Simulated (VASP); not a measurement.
# Quasiparticle energies of C (Diamond) in VASP, part 2 of 7

Wanted: how far GW moves the Kohn-Sham levels of C (Diamond). The cell has space group Fd-3m. The start is a cell from a database of measured crystal structures.

VASP 6.6.1, plane waves and PAW; the level of theory is named at each step.

So far. Step 2 (Ground state): The cell has a gap of 4.10 eV on mesh and path and a pressure of -18.2 GPa, which holds the misfit of the given cell and coordinates with this functional, and any error of cutoff, mesh and data sets. Step 3 (Empty bands, functional LDA): WAVECAR now holds 64 bands for 8 electrons. Its independent-particle dielectric tensor has xx, yy, zz = 6.0, 6.0, 6.0 on this mesh, which isn't tested for convergence in mesh or bands and lacks local fields.

### 4. evGW0

This step: evGW0 on LDA; plane waves and PAW (C_GW) (VASP 6.6.1).

The lowest NBANDSGW levels in G are updated for four passes while W stays fixed, so the result depends less on the starting levels.

INCAR

```
SYSTEM = C
PREC = Accurate
ENCUT = 440
ISMEAR = 0
SIGMA = 0.01
LREAL = .FALSE.
GGA = CA
NBANDS = 64
ALGO = EVGW0
NELMGW = 4
ENCUTGW = 180
NOMEGA = 48
PRECFOCK = Fast
NBANDSGW = 12
LWAVE = .FALSE.
LCHARG = .FALSE.
```

POSCAR

```
C
1.0
    0.0000000000      1.7833700000      1.7833700000
    1.7833700000      0.0000000000      1.7833700000
    1.7833700000      1.7833700000      0.0000000000
C
2
Direct
    0.7500000000      0.7500000000      0.7500000000
    0.5000000000      0.5000000000      0.5000000000
```

KPOINTS

```
Automatic mesh
0
Gamma
8 8 8
0 0 0
```

PAW data sets: C_GW (LDA family, release 64).

Command:

```bash
$ mpirun -np 4 vasp_std
```

Log:

```text
[banner, memory and clock lines left out]
running    4 mpi-ranks, on    1 nodes
 distrk:  each k-point on    4 cores,    1 groups
 distr:  one band on    1 cores,    4 groups

 POSCAR found type information on POSCAR C
 POSCAR found :  1 types and       2 ions
|                                                                             |
|           W    W    AA    RRRRR   N    N  II  N    N   GGGG   !!!           |
|           W    W   A  A   R    R  NN   N  II  NN   N  G    G  !!!           |
|           W    W  A    A  R    R  N N  N  II  N N  N  G       !!!           |
|           W WW W  AAAAAA  RRRRR   N  N N  II  N  N N  G  GGG   !            |
|           WW  WW  A    A  R   R   N   NN  II  N   NN  G    G                |
|           W    W  A    A  R    R  N    N  II  N    N   GGGG   !!!           |
|                                                                             |
|     The default for ENCUTGWSOFT is different in this version of VASP.       |
|     please manually set ENCUTGWSOFT =180 in the INCAR file.                 |
|                                                                             |

 LDA part: xc-table for (Slater(with rela. corr.)+CA(PZ))
 , standard interpolation
 found WAVECAR, reading the header
 POSCAR, INCAR and KPOINTS ok, starting setup
 FFT: planning ... GRIDC
 FFT: planning ... GRID_SOFT
 FFT: planning ... GRID
 reading WAVECAR
 the WAVECAR file was read successfully
 initial charge from wavefunction
 available memory per node:    178.78 GB, setting MAXMEM to    183072

 The Fermi energy was updated, please check that it is located mid-gap
 values below the HOMO (VB) or above the LUMO (CB) will cause erroneous energies
 E-fermi :  11.8104

 calculate exact exchange contribution
 the WAVEDER file was read successfully
energies w=
    0.000    0.000    1.215    0.000    2.425    0.000    3.626    0.000
    4.812    0.000    5.982    0.000    7.133    0.000    8.263    0.000
    9.372    0.000   10.461    0.000   11.530    0.000   12.582    0.000
   13.618    0.000   14.643    0.000   15.658    0.000   16.667    0.000
   17.675    0.000   18.685    0.000   19.701    0.000   20.729    0.000
   21.773    0.000   22.839    0.000   23.933    0.000   25.063    0.000
   26.236    0.000   27.462    0.000   28.749    0.000   30.112    0.000
   31.563    0.000   33.122    0.000   34.807    0.000   36.645    0.000
   38.667    0.000   40.912    0.000   43.434    0.000   46.295    0.000
   49.583    0.000   53.415    0.000   57.952    0.000   63.421    0.000
   70.155    0.000   78.661    0.000   89.749    0.000  104.798    0.000
  126.366    0.000  159.778    0.000  218.280    0.000  346.469    0.000
 responsefunction array rank=      72
 LDA part: xc-table for (Slater(with rela. corr.)+CA(PZ))
 , standard interpolation

 min. memory requirement per mpi rank    170.0 MB, per node    680.0 MB

 allocating  12 responsefunctions rank=    72
 shmem allocating  48 responsefunctions rank=    72
 response function shared by NCSHMEM nodes    1
 Doing           12  frequencies on each core in blocks of           48
NQ=   1    0.0000    0.0000    0.0000,
|.........|.........|.........|.........|.........|.........|.........|.........
 performed        290000 updates of chi_q(r,r)
 total number of BLAS operations          8.08 Gflops
NQ=   2    0.1250    0.0000    0.0000,
|.........|.........|.........|.........|.........|.........|.........|.........
 performed        793000 updates of chi_q(r,r)
 total number of BLAS operations         23.58 Gflops
NQ=   3    0.2500    0.0000    0.0000,
|.........|.........|.........|.........|.........|.........|.........|.........
 performed       1296000 updates of chi_q(r,r)
 total number of BLAS operations         39.07 Gflops
NQ=   4    0.3750    0.0000    0.0000,
|.........|.........|.........|.........|.........|.........|.........|.........
 performed       1799000 updates of chi_q(r,r)
 total number of BLAS operations         55.58 Gflops
NQ=   5    0.5000    0.0000    0.0000,
|.........|.........|.........|.........|.........|.........|.........|.........
 performed       2216000 updates of chi_q(r,r)
 total number of BLAS operations         71.96 Gflops
NQ=   6    0.1250    0.1250    0.0000,
|.........|.........|.........|.........|.........|.........|.........|.........
 performed       2707000 updates of chi_q(r,r)
 total number of BLAS operations         86.11 Gflops
NQ=   7    0.2500    0.1250    0.0000,
|.........|.........|.........|.........|.........|.........|.........|.........
 performed       3524000 updates of chi_q(r,r)
 total number of BLAS operations        111.24 Gflops
NQ=   8    0.3750    0.1250    0.0000,
|.........|.........|.........|.........|.........|.........|.........|.........
 performed       4341000 updates of chi_q(r,r)
 total number of BLAS operations        136.37 Gflops
NQ=   9    0.5000    0.1250    0.0000,
|.........|.........|.........|.........|.........|.........|.........|.........
 performed       5158000 updates of chi_q(r,r)
 total number of BLAS operations        163.99 Gflops
NQ=  10   -0.3750    0.1250    0.0000,
|.........|.........|.........|.........|.........|.........|.........|.........
 performed       5975000 updates of chi_q(r,r)
 total number of BLAS operations        190.77 Gflops
NQ=  11   -0.2500    0.1250    0.0000,
|.........|.........|.........|.........|.........|.........|.........|.........
 performed       6792000 updates of chi_q(r,r)
 total number of BLAS operations        215.90 Gflops
NQ=  12   -0.1250    0.1250    0.0000,
|.........|.........|.........|.........|.........|.........|.........|.........
 performed       7461000 updates of chi_q(r,r)
 total number of BLAS operations        235.83 Gflops
NQ=  13    0.2500    0.2500    0.0000,
|.........|.........|.........|.........|.........|.........|.........|.........
 performed       7952000 updates of chi_q(r,r)
 total number of BLAS operations        249.99 Gflops
NQ=  14    0.3750    0.2500    0.0000,
|.........|.........|.........|.........|.........|.........|.........|.........
 performed       8769000 updates of chi_q(r,r)
 total number of BLAS operations        276.76 Gflops
NQ=  15    0.5000    0.2500    0.0000,
|.........|.........|.........|.........|.........|.........|.........|.........
 performed       9586000 updates of chi_q(r,r)
 total number of BLAS operations        302.71 Gflops
NQ=  16   -0.3750    0.2500    0.0000,
|.........|.........|.........|.........|.........|.........|.........|.........
 performed      10403000 updates of chi_q(r,r)
 total number of BLAS operations        327.03 Gflops
NQ=  17   -0.2500    0.2500    0.0000,
[...]
|.........|.........|.........|.........|.........|.........|.........|.........
 performed      16207000 updates of chi_q(r,r)
 total number of BLAS operations        508.00 Gflops
NQ=  25    0.5000    0.3750    0.1250,
|.........|.........|.........|.........|.........|.........|.........|.........
 performed      17110000 updates of chi_q(r,r)
 total number of BLAS operations        535.78 Gflops
NQ=  26   -0.3750    0.3750    0.1250,
|.........|.........|.........|.........|.........|.........|.........|.........
 performed      18142000 updates of chi_q(r,r)
 total number of BLAS operations        567.52 Gflops
NQ=  27   -0.2500    0.3750    0.1250,
|.........|.........|.........|.........|.........|.........|.........|.........
 performed      18989000 updates of chi_q(r,r)
 total number of BLAS operations        592.76 Gflops
NQ=  28   -0.3750    0.5000    0.1250,
|.........|.........|.........|.........|.........|.........|.........|.........
 performed      19660000 updates of chi_q(r,r)
 total number of BLAS operations        613.40 Gflops
NQ=  29   -0.2500    0.5000    0.2500,
|.........|.........|.........|.........|.........|.........|.........|.........
 performed      20145000 updates of chi_q(r,r)
 total number of BLAS operations        625.58 Gflops
 resolving degeneracies of screened two electron integrals

 calculate QP shifts <psi_nk| G(iteration)W_0 |psi_nk>: iteration 3
 allocating  12 responsefunctions rank=    72
 shmem allocating  48 responsefunctions rank=    72
 response function shared by NCSHMEM nodes    1
 Doing           12  frequencies on each core in blocks of           48
NQ=   1    0.0000    0.0000    0.0000,
|.........|.........|.........|.........|.........|.........|.........|.........
 performed        290000 updates of chi_q(r,r)
 total number of BLAS operations          8.08 Gflops
NQ=   2    0.1250    0.0000    0.0000,
|.........|.........|.........|.........|.........|.........|.........|.........
 performed        793000 updates of chi_q(r,r)
 total number of BLAS operations         23.58 Gflops
NQ=   3    0.2500    0.0000    0.0000,
|.........|.........|.........|.........|.........|.........|.........|.........
 performed       1296000 updates of chi_q(r,r)
 total number of BLAS operations         39.07 Gflops
NQ=   4    0.3750    0.0000    0.0000,
|.........|.........|.........|.........|.........|.........|.........|.........
 performed       1799000 updates of chi_q(r,r)
 total number of BLAS operations         55.58 Gflops
NQ=   5    0.5000    0.0000    0.0000,
|.........|.........|.........|.........|.........|.........|.........|.........
 performed       2216000 updates of chi_q(r,r)
 total number of BLAS operations         71.96 Gflops
NQ=   6    0.1250    0.1250    0.0000,
|.........|.........|.........|.........|.........|.........|.........|.........
 performed       2707000 updates of chi_q(r,r)
 total number of BLAS operations         86.11 Gflops
NQ=   7    0.2500    0.1250    0.0000,
|.........|.........|.........|.........|.........|.........|.........|.........
 performed       3524000 updates of chi_q(r,r)
 total number of BLAS operations        111.24 Gflops
NQ=   8    0.3750    0.1250    0.0000,
|.........|.........|.........|.........|.........|.........|.........|.........
 performed       4341000 updates of chi_q(r,r)
 total number of BLAS operations        136.37 Gflops
NQ=   9    0.5000    0.1250    0.0000,
|.........|.........|.........|.........|.........|.........|.........|.........
 performed       5158000 updates of chi_q(r,r)
 total number of BLAS operations        163.99 Gflops
NQ=  10   -0.3750    0.1250    0.0000,
|.........|.........|.........|.........|.........|.........|.........|.........
 performed       5975000 updates of chi_q(r,r)
 total number of BLAS operations        190.77 Gflops
NQ=  11   -0.2500    0.1250    0.0000,
|.........|.........|.........|.........|.........|.........|.........|.........
 performed       6792000 updates of chi_q(r,r)
 total number of BLAS operations        215.90 Gflops
NQ=  12   -0.1250    0.1250    0.0000,
|.........|.........|.........|.........|.........|.........|.........|.........
 performed       7461000 updates of chi_q(r,r)
 total number of BLAS operations        235.83 Gflops
NQ=  13    0.2500    0.2500    0.0000,
|.........|.........|.........|.........|.........|.........|.........|.........
 performed       7952000 updates of chi_q(r,r)
 total number of BLAS operations        249.99 Gflops
NQ=  14    0.3750    0.2500    0.0000,
|.........|.........|.........|.........|.........|.........|.........|.........
 performed       8769000 updates of chi_q(r,r)
 total number of BLAS operations        276.76 Gflops
NQ=  15    0.5000    0.2500    0.0000,
|.........|.........|.........|.........|.........|.........|.........|.........
 performed       9586000 updates of chi_q(r,r)
 total number of BLAS operations        302.71 Gflops
NQ=  16   -0.3750    0.2500    0.0000,
|.........|.........|.........|.........|.........|.........|.........|.........
 performed      10403000 updates of chi_q(r,r)
 total number of BLAS operations        327.03 Gflops
NQ=  17   -0.2500    0.2500    0.0000,
|.........|.........|.........|.........|.........|.........|.........|.........
 performed      11072000 updates of chi_q(r,r)
 total number of BLAS operations        345.68 Gflops
NQ=  18    0.3750    0.3750    0.0000,
|.........|.........|.........|.........|.........|.........|.........|.........
 performed      11563000 updates of chi_q(r,r)
 total number of BLAS operations        361.79 Gflops
NQ=  19    0.5000    0.3750    0.0000,
|.........|.........|.........|.........|.........|.........|.........|.........
 performed      12380000 updates of chi_q(r,r)
 total number of BLAS operations        386.92 Gflops
NQ=  20   -0.3750    0.3750    0.0000,
|.........|.........|.........|.........|.........|.........|.........|.........
 performed      13049000 updates of chi_q(r,r)
 total number of BLAS operations        410.97 Gflops
NQ=  21    0.5000    0.5000    0.0000,
|.........|.........|.........|.........|.........|.........|.........|.........
 performed      13425000 updates of chi_q(r,r)
 total number of BLAS operations        423.30 Gflops
NQ=  22    0.3750    0.2500    0.1250,
|.........|.........|.........|.........|.........|.........|.........|.........
 performed      14328000 updates of chi_q(r,r)
 total number of BLAS operations        450.19 Gflops
NQ=  23    0.5000    0.2500    0.1250,
|.........|.........|.........|.........|.........|.........|.........|.........
 performed      15360000 updates of chi_q(r,r)
 total number of BLAS operations        481.93 Gflops
NQ=  24   -0.3750    0.2500    0.1250,
|.........|.........|.........|.........|.........|.........|.........|.........
 performed      16207000 updates of chi_q(r,r)
 total number of BLAS operations        508.00 Gflops
NQ=  25    0.5000    0.3750    0.1250,
|.........|.........|.........|.........|.........|.........|.........|.........
 performed      17110000 updates of chi_q(r,r)
 total number of BLAS operations        535.78 Gflops
NQ=  26   -0.3750    0.3750    0.1250,
|.........|.........|.........|.........|.........|.........|.........|.........
 performed      18142000 updates of chi_q(r,r)
 total number of BLAS operations        567.52 Gflops
NQ=  27   -0.2500    0.3750    0.1250,
|.........|.........|.........|.........|.........|.........|.........|.........
 performed      18989000 updates of chi_q(r,r)
 total number of BLAS operations        592.76 Gflops
NQ=  28   -0.3750    0.5000    0.1250,
|.........|.........|.........|.........|.........|.........|.........|.........
 performed      19660000 updates of chi_q(r,r)
 total number of BLAS operations        613.40 Gflops
NQ=  29   -0.2500    0.5000    0.2500,
|.........|.........|.........|.........|.........|.........|.........|.........
 performed      20145000 updates of chi_q(r,r)
 total number of BLAS operations        625.58 Gflops
 resolving degeneracies of screened two electron integrals

 calculate QP shifts <psi_nk| G(iteration)W_0 |psi_nk>: iteration 4
 entering main loop
```

The job ended after 7.6 min (4 MPI ranks of AMD EPYC 7R43, shared host; peak memory 0.68 GiB; 30 min of CPU time).

[end of part 2 of 7]

[Lines on the potential files, build, host, timing and source positions are cut from VASP's logs without a mark.]

[Logs are printed without paths, hosts, clocks, repeated set-up lines and the standing remarks that a program may print on its own settings, such as how far it seeks lower states.]

[Hosts, paths, dates, database ids (printed as entryN), source tags and the programs' standing remarks are cut or masked in the printed files.]

[Pressures printed for these runs are not shown converged in the cutoff: they can be off by several GPa and have the wrong sign.]

[In band tables of VASP the shares of atoms and orbitals are scaled to a sum of 1 inside the atoms' spheres.]
